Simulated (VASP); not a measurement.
# NaLaMgWO6 (P1) in VASP: a series of runs

NaLaMgWO6 is run at these levels: PBEsol; tasks: single point.

All numbers are computed with VASP 6.6.1; they aren't measurements. Logs are shortened: lines on timing, memory, paths and dates and some standing lists are left out, and cuts for length are marked.

### Step 1. The cell of the first run

The typed cell holds 40 atoms: a = 8.010 Å, b = 8.010 Å, c = 8.039 Å, α = 90.04°, β = 89.96°, γ = 90.05°.

### Step 2. Single point, PBEsol

INCAR reads:

```
SYSTEM = NaLaMgWO6
ALGO = Normal
EDIFF = 1E-6
ENCUT = 520
GGA = PS
GGA_COMPAT = .FALSE.
ISIF = 2
ISMEAR = -1
LASPH = .TRUE.
LCHARG = .FALSE.
LMAXMIX = 6
LREAL = Auto
LWAVE = .FALSE.
NBANDS = 166
NELM = 200
PREC = Accurate
SIGMA = 0.05
```

KPOINTS reads:

```
k-points
0
G
  1 1 1
  0 0 0
```

POSCAR reads:

```
NaLaMgWO6
1.0
   -5.6663280000     -5.6615680000      0.0000000000
    5.6663280000     -5.6615680000      0.0000000000
   -0.0078600000      0.0000000000      8.0385260000
Na La Mg W O
4 4 4 4 24
Direct
    1.0260048881      0.2672057560      1.0299276260
   -0.0128516884      0.7388343137      0.0126515732
    0.5252226942      0.7509961907      0.9932169156
    0.5222305713      0.2286214895     -0.0108602000
    0.0053891801      0.2535673493      0.5164006436
    0.9905931896      0.7756489539      0.5032390267
    0.4680917845      0.7513230490      0.4937969971
    0.5033108947      0.2532109734      0.4900525295
    0.2484896103      0.4919236462      0.2515386527
    0.7526009447      0.5066085181      0.7666952872
    0.7687291029      0.9861557629      0.2303780569
    0.2291104888      0.0060010563      0.7619307321
    0.2587810430      0.5072434929      0.7722311279
    0.7476892854      0.4786317621      0.2457788903
    0.7254684602      1.0018092127      0.7553872439
    0.2382595783      0.0083152222      0.2366229829
    0.2966196012      0.4653247930      0.9973221459
    0.2342519878      0.5406570127      0.5205307540
    0.2403118322      0.7396640331      0.8006816175
    0.0208806185      0.4746181550      0.7539068730
    0.5141663771      0.5032902709      0.3018339432
    0.7556802621      0.7239275074      0.3026052289
    0.2631223217      0.2761099193      0.7114488402
    0.5020632209      0.5265210865      0.6980011012
    0.9883253542      0.4651765732      0.2503070837
    0.7312831361      0.2480215371      0.2393473629
    0.7968569067      0.4335796085      0.5154800768
    0.7348830291      0.5204229215      0.0252782662
    0.7845984139      0.9630976308      0.9841107686
    0.7139780661      0.0391878413      0.5111011646
    0.7210906457      0.2372481043      0.7620178127
    0.5006562481      0.9982041382      0.7722062478
    0.0078412048      0.0410851704      0.2889584484
    0.2588580125      0.2395021591      0.3210414447
    0.7565659959      0.7857805766      0.6665898698
    1.0024056685      1.0230049598      0.6898652813
    0.4768733398      0.0259732215      0.2356277755
    0.2191199651      0.7815215533      0.2483291091
    0.2695220623      0.9533723725      0.4987481536
    0.2126177498      0.0546403667      0.0188716190
```

Potentials or basis: VASP PAW PBE potentials, release 64 (Na_pv, La, Mg, W_sv, O).

Command:

```console
> cat potpaw_PBE.64/Na_pv/POTCAR potpaw_PBE.64/La/POTCAR potpaw_PBE.64/Mg/POTCAR potpaw_PBE.64/W_sv/POTCAR potpaw_PBE.64/O/POTCAR > POTCAR
> mpirun -np 1 vasp_gam > vasp.out
```

OUTCAR:

```text
SYSTEM = NaLaMgWO6
   EDIFF = 1E-6
   ENCUT = 520
   GGA = PS
   ISIF = 2
   ISMEAR = -1
   LASPH = .TRUE.
   LREAL = Auto
   NELM = 200
   PREC = Accurate

 ion  position               nearest neighbor table
   1  0.026  0.267  0.030-  40 2.27   9 3.10
   2  0.987  0.739  0.013-  11 3.17
   3  0.525  0.751  0.993-
   4  0.522  0.229  0.989-  15 3.08
   5  0.005  0.254  0.516-  27 2.21  36 2.31  33 2.50  34 2.57  23 2.60  20 2.61  25 2.73  12 3.32
                             9 3.46  10 3.50  14 3.50  16 3.52  13 3.53  15 3.57  11 3.67
   6  0.991  0.776  0.503-  35 2.29  36 2.49  22 2.51  39 2.65  18 2.72  33 2.74  38 2.75  11 3.29
                            12 3.37  15 3.45  16 3.46  10 3.57
   7  0.468  0.751  0.494-  39 2.27  24 2.45  18 2.53  21 2.54  35 2.71  22 2.78  38 2.82   9 3.35
                            13 3.41  16 3.45  12 3.53  15 3.56
   8  0.503  0.253  0.490-  34 2.39  30 2.41  21 2.51  23 2.63  26 2.72  37 2.75  24 2.75  27 2.77
                            31 2.80  14 3.31   9 3.39  15 3.43  16 3.54  10 3.61  11 3.67
   9  0.248  0.492  0.252-  17 2.09  25 2.09  34 2.10  21 2.17  18 2.20  38 2.33   1 3.10   7 3.35
                             8 3.39   5 3.46
  10  0.753  0.507  0.767-  28 2.09  24 2.09  27 2.13  20 2.17  31 2.17  35 2.38   5 3.50   6 3.57
                             8 3.61
  11  0.769  0.986  0.230-  29 1.99  33 2.02  26 2.12  22 2.18  30 2.34  37 2.36   2 3.17   6 3.29
                             8 3.67   5 3.67
  12  0.229  0.006  0.762-  36 1.91  40 2.11  19 2.16  32 2.18  39 2.18  23 2.22   5 3.32   6 3.37
                             7 3.53
  13  0.259  0.507  0.772-  17 1.87  19 1.88  23 1.91  20 1.93  24 2.04  18 2.05   7 3.41   5 3.53

  14  0.748  0.479  0.246-  28 1.81  26 1.85  25 1.93  21 1.93  22 2.02  27 2.23   8 3.31   5 3.50

  15  0.725  0.002  0.755-  32 1.81  31 1.89  35 1.89  29 1.92  30 1.99  36 2.29   4 3.08   8 3.43
                             6 3.45   7 3.56   5 3.57
  16  0.238  0.008  0.237-  40 1.80  38 1.83  33 1.91  37 1.92  34 1.98  39 2.17   7 3.45   6 3.46
                             5 3.52   8 3.54
  17  0.297  0.465  0.997-  13 1.87   9 2.09
  18  0.234  0.541  0.521-  13 2.05   9 2.20   7 2.53   6 2.72
  19  0.240  0.740  0.801-  13 1.88  12 2.16
  20  0.021  0.475  0.754-  13 1.93  10 2.17   5 2.61
  21  0.514  0.503  0.302-  14 1.93   9 2.17   8 2.51   7 2.54
  22  0.756  0.724  0.303-  14 2.02  11 2.18   6 2.51   7 2.78
  23  0.263  0.276  0.711-  13 1.91  12 2.22   5 2.60   8 2.63
  24  0.502  0.527  0.698-  13 2.04  10 2.09   7 2.45   8 2.75
  25  0.988  0.465  0.250-  14 1.93   9 2.09   5 2.73
  26  0.731  0.248  0.239-  14 1.85  11 2.12   8 2.72
  27  0.797  0.434  0.515-  10 2.13   5 2.21  14 2.23   8 2.77
  28  0.735  0.520  0.025-  14 1.81  10 2.09
  29  0.785  0.963  0.984-  15 1.92  11 1.99
  30  0.714  0.039  0.511-  15 1.99  11 2.34   8 2.41
  31  0.721  0.237  0.762-  15 1.89  10 2.17   8 2.80
  32  0.501  0.998  0.772-  15 1.81  12 2.18
  33  0.008  0.041  0.289-  16 1.91  11 2.02   5 2.50   6 2.74
  34  0.259  0.240  0.321-  16 1.98   9 2.10   8 2.39   5 2.57
  35  0.757  0.786  0.667-  15 1.89   6 2.29  10 2.38   7 2.71
  36  0.002  0.023  0.690-  12 1.91  15 2.29   5 2.31   6 2.49
  37  0.477  0.026  0.236-  16 1.92  11 2.36   8 2.75
  38  0.219  0.782  0.248-  16 1.83   9 2.33   6 2.75   7 2.82
  39  0.270  0.953  0.499-  16 2.17  12 2.18   7 2.27   6 2.65
  40  0.213  0.055  0.019-  16 1.80  12 2.11   1 2.27

  LATTYP: Found a base centered monoclinic cell.
 ALAT       =    11.3326560000
 B/A-ratio  =     0.9991599498
 C/A-ratio  =     0.7093244375
 COS(beta)  =    -0.0009777907

  Lattice vectors:

 A1 = (   5.6663280000,  -5.6615680000,   0.0000000000)
 A2 = (   5.6663280000,   5.6615680000,   0.0000000000)
 A3 = (  -0.0078600000,   0.0000000000,   8.0385260000)

Analysis of symmetry for initial positions (statically):
=====================================================================
 Subroutine PRICEL returns:
 Original cell was already a primitive cell.

 Routine SETGRP: Setting up the symmetry group for a
 base centered monoclinic supercell.

 Subroutine GETGRP returns: Found  1 space group operations
 (whereof  1 operations were pure point group operations)
 out of a pool of  4 trial point group operations.

The static configuration has the point symmetry C_1 .

Analysis of symmetry for dynamics (positions and initial velocities):
=====================================================================
 Subroutine PRICEL returns:
 Original cell was already a primitive cell.

 Routine SETGRP: Setting up the symmetry group for a
 base centered monoclinic supercell.

 Subroutine GETGRP returns: Found  1 space group operations
 (whereof  1 operations were pure point group operations)
 out of a pool of  4 trial point group operations.

The dynamic configuration has the point symmetry C_1 .

 Subroutine INISYM returns: Found  1 space group operations
 (whereof  1 operations are pure point group operations),
 and found     1 'primitive' translations

----------------------------------------------------------------------------------------

                                     Primitive cell

  volume of cell :     515.7567

  direct lattice vectors                    reciprocal lattice vectors
    -5.666328000 -5.661568000  0.000000000    -0.088240568 -0.088314757 -0.000086281
     5.666328000 -5.661568000  0.000000000     0.088240568 -0.088314757  0.000086281
    -0.007860000  0.000000000  8.038526000     0.000000000  0.000000000  0.124400916

  length of vectors
     8.010032785  8.010032785  8.038529843     0.124843508  0.124843508  0.124400916

  position of ions in fractional coordinates (direct lattice)
     0.026004888  0.267205756  0.029927626
     0.987148312  0.738834314  0.012651573
     0.525222694  0.750996191  0.993216916
     0.522230571  0.228621490  0.989139800
     0.005389180  0.253567349  0.516400644
     0.990593190  0.775648954  0.503239027
[... 32 lines left out ...]
     0.269522062  0.953372372  0.498748154
     0.212617750  0.054640367  0.018871619

  ion indices of the primitive-cell ions
   primitive index   ion index
                 1           1
                 2           2
                 3           3
                 4           4
                 5           5
                 6           6
[... 32 lines left out ...]
                39          39
                40          40

----------------------------------------------------------------------------------------

 KPOINTS: k-points

Automatic generation of k-mesh.
 Grid dimensions read from file:
 generate k-points for:    1    1    1

 Generating k-lattice:

  Cartesian coordinates                     Fractional coordinates (reciprocal lattice)
    -0.088240568 -0.088314757 -0.000086281     1.000000000  0.000000000  0.000000000
     0.088240568 -0.088314757  0.000086281     0.000000000  1.000000000  0.000000000
     0.000000000  0.000000000  0.124400916     0.000000000  0.000000000  1.000000000

  Length of vectors
     0.124843508  0.124843508  0.124400916

  Shift w.r.t. Gamma in fractional coordinates (k-lattice)
     0.000000000  0.000000000  0.000000000

 Subroutine IBZKPT returns following result:
 ===========================================

 Found      1 irreducible k-points:

 Following reciprocal coordinates:
            Coordinates               Weight
  0.000000  0.000000  0.000000      1.000000
   k-points           NKPTS =      1   k-points in BZ     NKDIM =      1   number of bands    NBANDS=    166
   number of dos      NEDOS =    301   number of ions     NIONS =     40
   total plane-waves  NPLWV = 216000
   dimension x,y,z NGX =    60 NGY =   60 NGZ =   60
   dimension x,y,z NGXF=   120 NGYF=  120 NGZF=  120
   ions per type =               4   4   4   4  24
   NGX,Y,Z   is equivalent  to a cutoff of  12.45, 12.45, 12.41 a.u.
   NGXF,Y,Z  is equivalent  to a cutoff of  24.91, 24.91, 24.82 a.u.
 SYSTEM =  NaLaMgWO6
   PREC   = accura    normal or accurate (medium, high low for compatibility)
   ISTART =      0    job   : 0-new  1-cont  2-samecut
   ICHARG =      2    charge: 1-file 2-atom 10-const
   ISPIN  =      1    spin polarized calculation?
   LNONCOLLINEAR =      F non collinear calculations
   LSORBIT =      F    spin-orbit coupling
   LASPH  =      T    aspherical Exc in radial PAW
   ENCUT  =  520.0 eV  38.22 Ry    6.18 a.u.  14.89 14.89 14.95*2*pi/ulx,y,z
   NELM   =    200;   NELMIN=  2; NELMDL= -5     # of ELM steps
   EDIFF  = 0.1E-05   stopping-criterion for ELM
   LREAL  =      T    real-space projection
   EDIFFG = 0.1E-04   stopping-criterion for IOM
   NSW    =      0    number of steps for IOM
[... 5 lines left out ...]
   TEBEG  =    0.0;   TEEND  =   0.0 temperature during run
   PSTRESS=    0.0 pullay stress
   NELECT =     280.0000    total number of electrons
   NUPDOWN=      -1.0000    fix difference up-down
   EMIN   =  10.00;   EMAX   =-10.00  energy-range for DOS
   EFERMI =   0.00;   METHOD = LEGACY
   ISMEAR =    -1;   SIGMA  =   0.05  broadening in eV -4-tet -1-fermi 0-gaus
   EFERMI_NEDOS =   21; number of points for ismear=-14 and -15
   IALGO  =     38    algorithm
   IMIX   =      4    mixing-type and parameters
     AMIX     =   0.40;   BMIX     =  1.00
     AMIX_MAG =   1.60;   BMIX_MAG =  1.00
  volume/ion in A,a.u.               =      12.89        87.01
  Fermi-wavevector in a.u.,A,eV,Ry     =   1.335506  2.523741 24.267034  1.783577
  Thomas-Fermi vector in A             =   2.464205
   LORBIT       =      0    0 simple, 1 ext, 2 COOP (PROOUT), +10 PAW based schemes
   GGA     = PS    functional components
   LHFCALC =     F    Hartree Fock is set to
   AEXX    =    0.0000 exact exchange contribution
   IVDW    =     0    specifies the selected vdW correction
   LEPSILON=     F    determine dielectric tensor
   LRPA    =     F    only Hartree local field effects (RPA)
 non-spin polarized calculation
  energy-cutoff  :      520.00
  volume of cell :      515.76
 maximum number of plane-waves:      6951
 NGX is ok and might be reduce to    60
   NGX = 29   NGY = 29   NGZ = 29

 number of electron     280.0000011 magnetization

 Free energy of the ion-electron system (eV)
  ---------------------------------------------------
  ext. energy  EPLUGINS =         0.00000000
  ---------------------------------------------------
  free energy    TOTEN  =      -318.40900324 eV

  energy without entropy =     -318.40900324  energy(sigma->0) =     -318.40900324

 E-fermi :   5.1972     XC(G=0): -10.6573

 val. band max:        3.7883218432   @ k =   0.0000   0.0000   0.0000
 cond. band min:       6.6932858223   @ k =   0.0000   0.0000   0.0000
 fundamental gap:      2.9049639791
 Fermi energy:         5.1971735324

 k-point     1 :       0.0000    0.0000    0.0000
  band No.  band energies     occupation
      1     -70.9042      2.00000
      2     -70.8749      2.00000
      3     -70.6790      2.00000
      4     -70.6051      2.00000
      5     -35.2114      2.00000
      6     -35.2065      2.00000
[... 144 lines left out ...]
    151       7.5937      0.00000
    152       7.8298      0.00000
 [bands above 152 left out]

------------------------ aborting loop because EDIFF is reached ----------------------------------------

  FORCE on cell =-STRESS in cart. coord.  units (eV):
  Direction    XX          YY          ZZ          XY          YZ          ZX
  --------------------------------------------------------------------------------------
  -------------------------------------------------------------------------------------
  Total      -14.8762698    -18.3992195    -13.8855824     -2.3971099      2.0505199     -0.2742759
  in kB      -46.2125331    -57.1564343    -43.1350025     -7.4465253      6.3698574     -0.8520270
  external PRESSURE =     -48.8346566 kB  Pullay stress =       0.0000000 kB

 VOLUME and BASIS-vectors are now :
 -----------------------------------------------------------------------------
  energy-cutoff  :      520.00
  volume of cell :      515.76
      direct lattice vectors                 reciprocal lattice vectors
    -5.666328000 -5.661568000  0.000000000    -0.088240568 -0.088314757 -0.000086281
     5.666328000 -5.661568000  0.000000000     0.088240568 -0.088314757  0.000086281
    -0.007860000  0.000000000  8.038526000     0.000000000  0.000000000  0.124400916

 POSITION                                       TOTAL-FORCE (eV/Angst)
 -----------------------------------------------------------------------------------
      1.36649     -1.66003      0.24057         0.260450      0.117786     -0.318706
     -1.40713     -9.77177      0.10170        -0.215125     -0.158468     -0.066641
      1.27150     -7.22540      7.98400         0.202003      0.289552      0.108914
     -1.67146     -4.25100      7.95123         0.352737      0.143510      0.255087
      1.40220     -1.46610      4.15110         0.080763     -0.787871      0.096602
     -1.22190     -9.99970      4.04530        -1.128524     -0.364226     -0.205237
[... 32 lines left out ...]
      3.87100     -6.92350      4.00920         0.152525     -0.151514      0.525589
     -0.89530     -1.51310      0.15170        -0.223281      0.226142     -0.987820
 -----------------------------------------------------------------------------------
    total drift:                                0.005639     -0.010405      0.004670

  FREE ENERGIE OF THE ION-ELECTRON SYSTEM (eV)
  ---------------------------------------------------
  free  energy   TOTEN  =      -318.4090032398 eV

  energy  without entropy=     -318.4090032398  energy(sigma->0) =     -318.40900324
```

It took 4.3 min on 1 thread of Intel Xeon 8481C, shared host; peak memory 0.51 GiB.

Results:

```
Free energy            : -318.4090 eV
Pressure               : -4.9 GPa
Largest force          : 3.136 eV/Å
Band gap on the k mesh : 2.90 eV
```

Forces in eV/Å, atoms in the order of the input:
```
Na   0.260  0.118 -0.319
Na  -0.215 -0.158 -0.067
Na   0.202  0.290  0.109
Na   0.353  0.144  0.255
La   0.081 -0.788  0.097
La  -1.129 -0.364 -0.205
La  -0.825 -0.368  0.045
La  -0.166 -0.183  0.671
Mg  -0.001  0.141  0.267
Mg  -0.694  0.630 -1.113
Mg   1.247  0.337  0.757
Mg  -0.652 -0.768  0.189
W   -0.160  0.666 -0.469
W   -0.971 -1.519  1.751
W    0.232 -3.120  0.220
W   -0.117 -2.601  0.474
O    0.159  0.016  0.046
O    0.903 -0.759 -0.943
O    0.427 -0.277 -0.267
O    0.805 -0.581  1.226
O    0.202  0.289  0.162
O    0.136 -0.757  0.014
O   -1.409  0.192 -0.225
O    0.530  0.353  0.723
O    0.515 -0.362 -0.402
O    0.506 -0.013 -0.305
O    2.080  0.236 -1.668
O    0.458 -0.180 -1.540
O   -0.063  0.552 -1.144
O    0.130 -0.027 -0.675
O   -0.495  0.049  0.779
O    0.104  1.369  0.325
O    0.006  1.214  0.347
O    0.613 -0.078  0.038
O   -1.234  1.774  1.460
O    0.768  2.090  0.422
O   -0.892  0.754  0.030
O   -1.623  1.616 -0.602
O    0.153 -0.152  0.526
O   -0.223  0.226 -0.988
```

Levels at points of the mesh, in eV from the valence-band top:
```tsv
k point	band 137	band 138	band 139	band 140	band 141	band 142	band 143	band 144
(0.00, 0.00, 0.00)	-0.24	-0.16	-0.05	0.00	2.90	3.07	3.10	3.13
```

Caveat: the k points lie up to 0.78 Å⁻¹ apart; the PAW data sets were made with another functional, which shifts forces and pressure a little; spin-orbit coupling is left out, which moves the levels of the heavy elements. A k mesh can miss the band edges.

(Part 1 of 2 ends here.)
